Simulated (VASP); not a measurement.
# Band-edge properties of MgO, part 6 of 7

Wanted: where the band edges of MgO lie, how heavy the carriers are and how strain moves the gap. The start is a computed cell from the Materials Project.

VASP 6.6.1, plane waves and PAW; the level of theory is named at each step.

So far. Step 14 (Bands of the strained cell, strain along x 0.5 %): The run ends at a pressure of -4.94 GPa, with forces up to 4.8e-4 eV/Å. Step 16 (Bands of the strained cell): The run ends at a pressure of -3.75 GPa, with forces up to 2.3e-4 eV/Å.

**17. Strained cell, atoms relaxed**

Level of this step: PBEsol; plane waves and PAW (Mg, O) (VASP).

File INCAR:

```
SYSTEM = MgO
PREC = Accurate
ENCUT = 520
EDIFF = 1E-06
NELM = 100
ISMEAR = 0
SIGMA = 0.02
LREAL = .FALSE.
ALGO = Normal
GGA = PS
NBANDS = 10
LORBIT = 11
LWAVE = .FALSE.
LCHARG = .FALSE.
KPAR = 4
IBRION = 2
NSW = 30
ISIF = 2
EDIFFG = -0.003
```

File POSCAR:

```
MgO
1.0
    2.9380209520      0.0000000000      0.0000000000
   -1.4690104760      2.5571227849      0.0000000000
    0.0000000000      0.0000000000      2.6796800000
Mg O
1 1
Direct
    0.0000000000      0.0000000000      0.0000000000
    0.3333333330      0.6666666670      0.5000000000
```

File KPOINTS:

```
Automatic mesh
0
Gamma
10 10 10
0 0 0
```

PAW data sets: Mg and O (PBE family, release 64).

Started as:

```console
mpirun -np 4 vasp_std
```

What it wrote:

```text
[... set-up lines as in an earlier step ...]
 entering main loop
       N       E                     dE             d eps       ncg     rms          rms(c)
DAV:   1     0.128432984393E+02    0.12843E+02   -0.45449E+03  4280   0.701E+02
DAV:   2    -0.127947211142E+02   -0.25638E+02   -0.25017E+02  4190   0.136E+02
DAV:   3    -0.133777597592E+02   -0.58304E+00   -0.58256E+00  4446   0.189E+01
DAV:   4    -0.133791834806E+02   -0.14237E-02   -0.14237E-02  4140   0.106E+00
[...]
DAV:  10    -0.118135588972E+02    0.17763E-03   -0.79825E-04  3940   0.237E-01    0.143E-02
DAV:  11    -0.118135580508E+02    0.84637E-06   -0.11483E-05  4078   0.231E-02    0.610E-03
DAV:  12    -0.118135587728E+02   -0.72196E-06   -0.57843E-07  2202   0.683E-03
   1 F= -.11813559E+02 E0= -.11813559E+02  d E =-.118136E+02
[...]
reached required accuracy - stopping structural energy minimisation
```

The job ended after 3.4 s (4 MPI ranks of Intel Xeon 6975P-C (Granite Rapids), shared host; peak memory 0.65 GiB; 11 s of CPU time).

Parts of OUTCAR (step 17):

```text
  Total       -0.5830595     -0.7286419     -0.5468116      0.0000000      0.0000000      0.0000000
  in kB      -46.4017210    -57.9876224    -43.5169983      0.0000000      0.0000000      0.0000000
  external PRESSURE =     -49.3021139 kB  Pullay stress =       0.0000000 kB

 POSITION                                       TOTAL-FORCE (eV/Angst)
 -----------------------------------------------------------------------------------
      0.00000      0.00000      0.00000         0.000000     -0.000808      0.000000
     -0.00000      1.70475      1.33984         0.000000      0.000808      0.000000
 -----------------------------------------------------------------------------------
    total drift:                                0.000002      0.000486     -0.000000

  FREE ENERGIE OF THE ION-ELECTRON SYSTEM (eV)
  ---------------------------------------------------
  free  energy   TOTEN  =       -11.8135587728 eV

  energy  without entropy=      -11.8135587728  energy(sigma->0) =      -11.81355877

[... 2 parts as in an earlier step ...]

[... 2 further parts left out ...]
[key lines of the parts left out:]
E-fermi :   3.2458
```

**18. Bands of the strained cell**

Changes to INCAR since step 17:

```diff
@@ -10,3 +10,3 @@
 GGA = PS
-NBANDS = 10
+NBANDS = 16
 LORBIT = 11
@@ -15,5 +15,2 @@
 KPAR = 4
-IBRION = 2
-NSW = 30
 ISIF = 2
-EDIFFG = -0.003
```

POSCAR is that of step 17.

KPOINTS is that of step 17.

File KPOINTS_OPT:

```
Line mode
16
Line-mode
Reciprocal
  0.00000000   0.00000000   0.00000000 GAMMA
 -0.66501242   0.33250621   0.00000000 X

 -0.66501242   0.33250621   0.00000000 X
 -0.50000000   0.00000000   0.00000000 S

 -0.50000000   0.00000000   0.00000000 S
 -0.50000000   0.00000000   0.50000000 R

 -0.50000000   0.00000000   0.50000000 R
 -0.66501242   0.33250621   0.50000000 A

 -0.66501242   0.33250621   0.50000000 A
  0.00000000   0.00000000   0.50000000 Z

  0.00000000   0.00000000   0.50000000 Z
  0.00000000   0.00000000   0.00000000 GAMMA

  0.00000000   0.00000000   0.00000000 GAMMA
  0.00000000  -0.50000000   0.00000000 Y

  0.00000000  -0.50000000   0.00000000 Y
 -0.33498758  -0.33250621   0.00000000 X1

 -0.33498758  -0.33250621   0.00000000 X1
 -0.33498758  -0.33250621   0.50000000 A1

 -0.33498758  -0.33250621   0.50000000 A1
  0.00000000  -0.50000000   0.50000000 T

  0.00000000  -0.50000000   0.50000000 T
  0.00000000  -0.50000000   0.00000000 Y

  0.00000000   0.00000000   0.50000000 Z
  0.00000000  -0.50000000   0.50000000 T
```

Started as:

```console
mpirun -np 4 vasp_std
```

What it wrote:

```text
[... set-up lines as in an earlier step ...]
 entering main loop
       N       E                     dE             d eps       ncg     rms          rms(c)
DAV:   1     0.161146282286E+02    0.16115E+02   -0.41935E+03  6648   0.439E+02
DAV:   2    -0.127831066756E+02   -0.28898E+02   -0.28172E+02  8064   0.114E+02
DAV:   3    -0.133777792301E+02   -0.59467E+00   -0.59443E+00  7304   0.131E+01
DAV:   4    -0.133791839230E+02   -0.14047E-02   -0.14047E-02  8016   0.711E-01
[...]
DAV:  10    -0.118135580772E+02    0.21353E-03   -0.59646E-04  7360   0.150E-01    0.126E-02
DAV:  11    -0.118135580806E+02   -0.33687E-08   -0.16675E-05  7376   0.180E-02    0.333E-03
DAV:  12    -0.118135588463E+02   -0.76569E-06   -0.47046E-07  5392   0.407E-03
   1 F= -.11813559E+02 E0= -.11813559E+02  d E =-.588046E-16
 Start KPOINTS_OPT (optional k-point list driver)
k-point batch [1-186\192]
       N       E                     dE             ncg
DAV:   1     0.145735608632E+04   -0.56924E+05     6528
DAV:   2    -0.366674686099E+04   -0.51241E+04     8216
DAV:   3    -0.377470638206E+04   -0.10796E+03     7152
DAV:   4    -0.377495585635E+04   -0.24947E+00     7832
DAV:   5    -0.377495666521E+04   -0.80886E-03     7256
DAV:   6    -0.377495666837E+04   -0.31599E-05     7272
DAV:   7    -0.377495666844E+04   -0.68128E-07     5552
k-point batch [187-192\192]
       N       E                     dE             ncg
DAV:   1     0.580658369898E+05   -0.24327E+04      224
DAV:   2     0.579221461363E+05   -0.14369E+03      264
DAV:   3     0.579196480452E+05   -0.24981E+01      256
DAV:   4     0.579196423152E+05   -0.57299E-02      264
DAV:   5     0.579196422977E+05   -0.17532E-04      272
DAV:   6     0.579196422976E+05   -0.62617E-07      208
```

The job ended after 7.8 s (4 MPI ranks; peak memory 0.81 GiB; 27 s of CPU time).

Parts of OUTCAR (step 18):

```text
  Total       -0.5848708     -0.7304298     -0.5487422      0.0000000      0.0000000      0.0000000
  in kB      -46.5458659    -58.1299123    -43.6706409      0.0000000      0.0000000      0.0000000
  external PRESSURE =     -49.4488064 kB  Pullay stress =       0.0000000 kB

 POSITION                                       TOTAL-FORCE (eV/Angst)
 -----------------------------------------------------------------------------------
      0.00000      0.00000      0.00000        -0.000000     -0.000820      0.000000
     -0.00000      1.70475      1.33984         0.000000      0.000820      0.000000
 -----------------------------------------------------------------------------------
    total drift:                                0.000002      0.000504     -0.000000

  FREE ENERGIE OF THE ION-ELECTRON SYSTEM (eV)
  ---------------------------------------------------
  free  energy   TOTEN  =       -11.8135588463 eV

  energy  without entropy=      -11.8135588463  energy(sigma->0) =      -11.81355885

[... 2 parts as in an earlier step ...]

[... 1 further part left out ...]
[key lines of the parts left out:]
E-fermi :   3.2629
```

The run ends at a pressure of -4.94 GPa, with forces up to 8.2e-4 eV/Å.

**19. Strained cell, atoms relaxed**

Changes to INCAR since step 18:

```diff
@@ -10,3 +10,3 @@
 GGA = PS
-NBANDS = 16
+NBANDS = 10
 LORBIT = 11
@@ -15,2 +15,5 @@
 KPAR = 4
+IBRION = 2
+NSW = 30
 ISIF = 2
+EDIFFG = -0.003
```

File POSCAR:

```
MgO
1.0
    2.9380209520      0.0000000000      0.0000000000
   -1.4690104760      2.5444007810      0.0000000000
    0.0000000000      0.0000000000      2.6662816000
Mg O
1 1
Direct
    0.0000000000      0.0000000000      0.0000000000
    0.3333333330      0.6666666670      0.5000000000
```

KPOINTS is that of step 18.

Started as:

```console
mpirun -np 4 vasp_std
```

What it wrote:

```text
[... set-up lines as in an earlier step ...]
 entering main loop
       N       E                     dE             d eps       ncg     rms          rms(c)
DAV:   1     0.136043960941E+02    0.13604E+02   -0.45183E+03  1914   0.700E+02
DAV:   2    -0.127885327929E+02   -0.26393E+02   -0.25990E+02  1886   0.137E+02
DAV:   3    -0.133848852914E+02   -0.59635E+00   -0.59586E+00  2028   0.190E+01
DAV:   4    -0.133862541579E+02   -0.13689E-02   -0.13688E-02  1862   0.103E+00
[...]
DAV:  10    -0.118184826950E+02    0.17349E-03   -0.81296E-04  1776   0.237E-01    0.137E-02
DAV:  11    -0.118184824847E+02    0.21032E-06   -0.11564E-05  1830   0.236E-02    0.595E-03
DAV:  12    -0.118184834096E+02   -0.92493E-06   -0.55647E-07   996   0.666E-03
   1 F= -.11818483E+02 E0= -.11818483E+02  d E =-.118185E+02
[...]
reached required accuracy - stopping structural energy minimisation
```

Run time: 2.2 s. Hardware: 4 MPI ranks; peak memory 0.57 GiB; 6.2 s of CPU time.

OUTCAR, selected parts (step 19):

```text
  Total       -0.5502021     -0.5502021     -0.2310732     -0.0000000      0.0000000      0.0000000
  in kB      -44.2268911    -44.2268911    -18.5743518     -0.0000000      0.0000000      0.0000000
  external PRESSURE =     -35.6760447 kB  Pullay stress =       0.0000000 kB

 POSITION                                       TOTAL-FORCE (eV/Angst)
 -----------------------------------------------------------------------------------
      0.00000      0.00000      0.00000         0.000000     -0.000000      0.000000
     -0.00000      1.69627      1.33314        -0.000000      0.000000      0.000000
 -----------------------------------------------------------------------------------
    total drift:                                0.000002     -0.000001     -0.000000

  FREE ENERGIE OF THE ION-ELECTRON SYSTEM (eV)
  ---------------------------------------------------
  free  energy   TOTEN  =       -11.8184834096 eV

  energy  without entropy=      -11.8184834096  energy(sigma->0) =      -11.81848341

[... 2 parts as in an earlier step ...]

[... 2 further parts left out ...]
[key lines of the parts left out:]
E-fermi :   3.3632
```

**20. Bands of the strained cell**

Changes to INCAR since step 19:

```diff
@@ -10,3 +10,3 @@
 GGA = PS
-NBANDS = 10
+NBANDS = 16
 LORBIT = 11
@@ -15,5 +15,2 @@
 KPAR = 4
-IBRION = 2
-NSW = 30
 ISIF = 2
-EDIFFG = -0.003
```

POSCAR is that of step 19.

KPOINTS is that of step 19.

File KPOINTS_OPT:

```
Line mode
16
Line-mode
Reciprocal
  0.00000000   0.00000000   0.00000000 GAMMA
  0.50000000   0.00000000   0.00000000 M

  0.50000000   0.00000000   0.00000000 M
  0.33333333   0.33333333   0.00000000 K

  0.33333333   0.33333333   0.00000000 K
  0.00000000   0.00000000   0.00000000 GAMMA

  0.00000000   0.00000000   0.00000000 GAMMA
  0.00000000   0.00000000   0.50000000 A

  0.00000000   0.00000000   0.50000000 A
  0.50000000   0.00000000   0.50000000 L

  0.50000000   0.00000000   0.50000000 L
  0.33333333   0.33333333   0.50000000 H

  0.33333333   0.33333333   0.50000000 H
  0.00000000   0.00000000   0.50000000 A

  0.50000000   0.00000000   0.50000000 L
  0.50000000   0.00000000   0.00000000 M

  0.33333333   0.33333333   0.00000000 K
  0.33333333   0.33333333   0.50000000 H
```

Started as:

```console
mpirun -np 4 vasp_std
```

What it wrote:

```text
[... set-up lines as in an earlier step ...]
 entering main loop
       N       E                     dE             d eps       ncg     rms          rms(c)
DAV:   1     0.154445998454E+02    0.15445E+02   -0.41146E+03  2968   0.438E+02
DAV:   2    -0.128300090575E+02   -0.28275E+02   -0.27583E+02  3640   0.114E+02
DAV:   3    -0.133849925060E+02   -0.55498E+00   -0.55479E+00  3264   0.129E+01
DAV:   4    -0.133862550035E+02   -0.12625E-02   -0.12625E-02  3648   0.689E-01
[...]
DAV:  10    -0.118184819540E+02    0.19327E-03   -0.56566E-04  3240   0.146E-01    0.119E-02
DAV:  11    -0.118184825583E+02   -0.60427E-06   -0.15244E-05  3368   0.173E-02    0.321E-03
DAV:  12    -0.118184835043E+02   -0.94595E-06   -0.47735E-07  2288   0.411E-03
   1 F= -.11818484E+02 E0= -.11818484E+02  d E =-.213514E-20
 Start KPOINTS_OPT (optional k-point list driver)
k-point batch [1-84\144]
       N       E                     dE             ncg
DAV:   1     0.908038222311E+03   -0.18604E+05     2848
DAV:   2    -0.147324733308E+04   -0.23813E+04     3560
DAV:   3    -0.153059424880E+04   -0.57347E+02     3248
DAV:   4    -0.153072383134E+04   -0.12958E+00     3528
DAV:   5    -0.153072425136E+04   -0.42002E-03     3264
DAV:   6    -0.153072425307E+04   -0.17040E-05     3320
DAV:   7    -0.153072425309E+04   -0.24183E-07     2576
k-point batch [85-144\144]
       N       E                     dE             ncg
DAV:   1     0.863862904395E+04   -0.23482E+05     2104
DAV:   2     0.703071340558E+04   -0.16079E+04     2656
DAV:   3     0.699835919179E+04   -0.32354E+02     2360
DAV:   4     0.699827967782E+04   -0.79514E-01     2552
DAV:   5     0.699827943368E+04   -0.24414E-03     2408
DAV:   6     0.699827943277E+04   -0.90566E-06     2368
```

Elapsed: 4.6 s, on 4 MPI ranks; peak memory 0.66 GiB.

From OUTCAR (step 20):

```text
  Total       -0.5519791     -0.5519791     -0.2329634      0.0000000      0.0000000      0.0000000
  in kB      -44.3697327    -44.3697327    -18.7262983      0.0000000      0.0000000      0.0000000
  external PRESSURE =     -35.8219212 kB  Pullay stress =       0.0000000 kB

 POSITION                                       TOTAL-FORCE (eV/Angst)
 -----------------------------------------------------------------------------------
      0.00000      0.00000      0.00000         0.000000      0.000000      0.000000
     -0.00000      1.69627      1.33314        -0.000000      0.000000      0.000000
 -----------------------------------------------------------------------------------
    total drift:                                0.000002     -0.000001     -0.000000

  FREE ENERGIE OF THE ION-ELECTRON SYSTEM (eV)
  ---------------------------------------------------
  free  energy   TOTEN  =       -11.8184835043 eV

  energy  without entropy=      -11.8184835043  energy(sigma->0) =      -11.81848350

[... 2 parts as in an earlier step ...]

[... 1 further part left out ...]
[key lines of the parts left out:]
E-fermi :   3.3745
```

The electronic bands at the labelled points (eV, zero at the valence-band top; v1 is the highest filled band, c1 the lowest empty one):

```
          point     v3     v2     v1    c1     c2
              Γ  -0.67  -0.67  -0.40  2.93  11.70
0.53 of the way  -3.46  -1.09  -0.21  5.47  10.70
              M  -5.01  -1.39  -0.05  6.44  10.48
0.47 of the way  -4.73  -2.25  -0.03  7.33  10.54
              K  -3.80  -3.80   0.00  8.32  11.19
0.53 of the way  -3.34  -1.37  -0.21  5.67  10.73
              Γ  -0.67  -0.67  -0.40  2.93  11.70
0.53 of the way  -3.62  -0.39  -0.39  5.41  11.43
              A  -5.45  -0.15  -0.15  8.13   8.97
0.53 of the way  -4.63  -2.14  -0.57  7.17  10.48
              L  -3.81  -3.44  -0.89  5.70  11.24
0.47 of the way  -3.73  -3.24  -1.46  5.92  11.91
              H  -3.61  -2.57  -2.55  6.21  10.46
0.47 of the way  -4.41  -2.35  -0.95  6.89  11.25
              A  -5.45  -0.15  -0.15  8.13   8.97
      jump to L  -3.81  -3.44  -0.89  5.70  11.24
0.47 of the way  -4.24  -2.33  -1.12  6.80   9.93
              M  -5.01  -1.39  -0.05  6.44  10.48
      jump to K  -3.80  -3.80   0.00  8.32  11.19
0.53 of the way  -3.18  -3.17  -2.17  7.37  11.19
              H  -3.61  -2.57  -2.55  6.21  10.46
```

Of the projections kept (Mg, O), the largest for each band there; the rest of the weight can lie on other orbitals:

```
point      v3      v2      v1       c1       c2
    Γ  O 0.96  O 0.96  O 0.96  Mg 0.51  Mg 0.99
    M  O 0.79  O 0.94  O 0.98  Mg 0.65   O 0.61
    K  O 0.80  O 0.88  O 0.98   O 0.74   O 0.55
    Γ  O 0.96  O 0.96  O 0.96  Mg 0.51  Mg 0.99
    A  O 0.76  O 0.99  O 0.99  Mg 0.55   O 0.70
    L  O 0.88  O 0.89  O 0.97  Mg 0.97  Mg 0.78
```

The electronic bands as a text plot (rows in eV, shown from -5.5 to 8.6 only):

```
    8.4 |          ++             ++              ++       ++
    7.8 |         +              +  +            +           +
    7.2 |        +   +          +    +          +             +
    6.6 |     +++     +                        +      +++++    +
    6.0 |    +                 +      ++ ++++++     ++          +
    5.4 |   +          ++               +
    4.8 |  +                  +
    4.2 |                +   +
    3.7 | +                 +
    3.1 |+                ++
    2.5 |
    1.9 |
    1.3 |
    0.7 |
    0.1 |    **********          *                 *      *
   -0.5 |****          ********** ****           ***     * **
   -1.0 |* ****         *** *      *  ****     **   *****
   -1.6 | *    **     **            *     *   *  *       **  *
   -2.2 |        *   *   *   *       *     * *  *      *
   -2.8 |  *      *     *             *    *****      *       ***
   -3.4 |   *       *  *      *        *******      **      **  *
   -4.0 |    *     ** *               *****   **    * *    *
   -4.6 |     *  **  *         *     *          *      **
   -5.2 |      **               *****            ***     **
         Γ     M   K       Γ     A      L   H      A|L   M|K    H
```

The path shows an indirect gap of 2.93 eV (valence top at K, conduction bottom at Γ). The least direct gap is 3.33 eV.

**21. Strained cell, atoms relaxed**

Changes to INCAR since step 20:

```diff
@@ -10,3 +10,3 @@
 GGA = PS
-NBANDS = 16
+NBANDS = 10
 LORBIT = 11
@@ -15,2 +15,5 @@
 KPAR = 4
+IBRION = 2
+NSW = 30
 ISIF = 2
+EDIFFG = -0.003
```

Changes to POSCAR since step 20:

```diff
@@ -4,3 +4,3 @@
    -1.4690104760      2.5444007810      0.0000000000
-    0.0000000000      0.0000000000      2.6662816000
+    0.0000000000      0.0000000000      2.6930784000
 Mg O
```

KPOINTS is that of step 20.

Started as:

```console
mpirun -np 4 vasp_std
```

What it wrote:

```text
[... set-up lines as in an earlier step ...]
 entering main loop
       N       E                     dE             d eps       ncg     rms          rms(c)
DAV:   1     0.119121296173E+02    0.11912E+02   -0.45876E+03  1992   0.703E+02
DAV:   2    -0.128843463152E+02   -0.24796E+02   -0.24222E+02  1840   0.135E+02
DAV:   3    -0.133758211980E+02   -0.49147E+00   -0.49123E+00  2040   0.175E+01
DAV:   4    -0.133770089219E+02   -0.11877E-02   -0.11877E-02  1842   0.961E-01
[...]
DAV:  10    -0.118130576303E+02    0.15949E-03   -0.73074E-04  1782   0.229E-01    0.143E-02
DAV:  11    -0.118130567645E+02    0.86574E-06   -0.11079E-05  1806   0.223E-02    0.582E-03
DAV:  12    -0.118130575849E+02   -0.82035E-06   -0.58518E-07   976   0.677E-03
   1 F= -.11813058E+02 E0= -.11813058E+02  d E =-.118131E+02
[...]
reached required accuracy - stopping structural energy minimisation
```

It took 2.2 s on 4 MPI ranks; peak memory 0.57 GiB; 6.1 s of CPU time.

From OUTCAR (step 21):

```text
  Total       -0.5129805     -0.5129805     -0.8948844      0.0000000      0.0000000     -0.0000000
  in kB      -40.8246090    -40.8246090    -71.2177306      0.0000000      0.0000000     -0.0000000
  external PRESSURE =     -50.9556495 kB  Pullay stress =       0.0000000 kB

 POSITION                                       TOTAL-FORCE (eV/Angst)
 -----------------------------------------------------------------------------------
      0.00000      0.00000      0.00000         0.000000     -0.000000      0.000000
     -0.00000      1.69627      1.34654        -0.000000      0.000000      0.000000
 -----------------------------------------------------------------------------------
    total drift:                                0.000002     -0.000001     -0.000000

  FREE ENERGIE OF THE ION-ELECTRON SYSTEM (eV)
  ---------------------------------------------------
  free  energy   TOTEN  =       -11.8130575849 eV

  energy  without entropy=      -11.8130575849  energy(sigma->0) =      -11.81305758

[... 2 parts as in an earlier step ...]

[... 2 further parts left out ...]
[key lines of the parts left out:]
E-fermi :   3.1986
```

(Continued in part 7 of 7.)

[Lines on the potential files, build, host, timing and source positions are cut from VASP's logs without a mark.]

[Logs are printed without paths, hosts, clocks, repeated set-up lines and the standing remarks that a program may print on its own settings, such as how far it seeks lower states.]

[Hosts, paths, dates, database ids (printed as entryN), source tags and the programs' standing remarks are cut or masked in the printed files.]

[In band tables of VASP the shares of atoms and orbitals are scaled to a sum of 1 inside the atoms' spheres.]
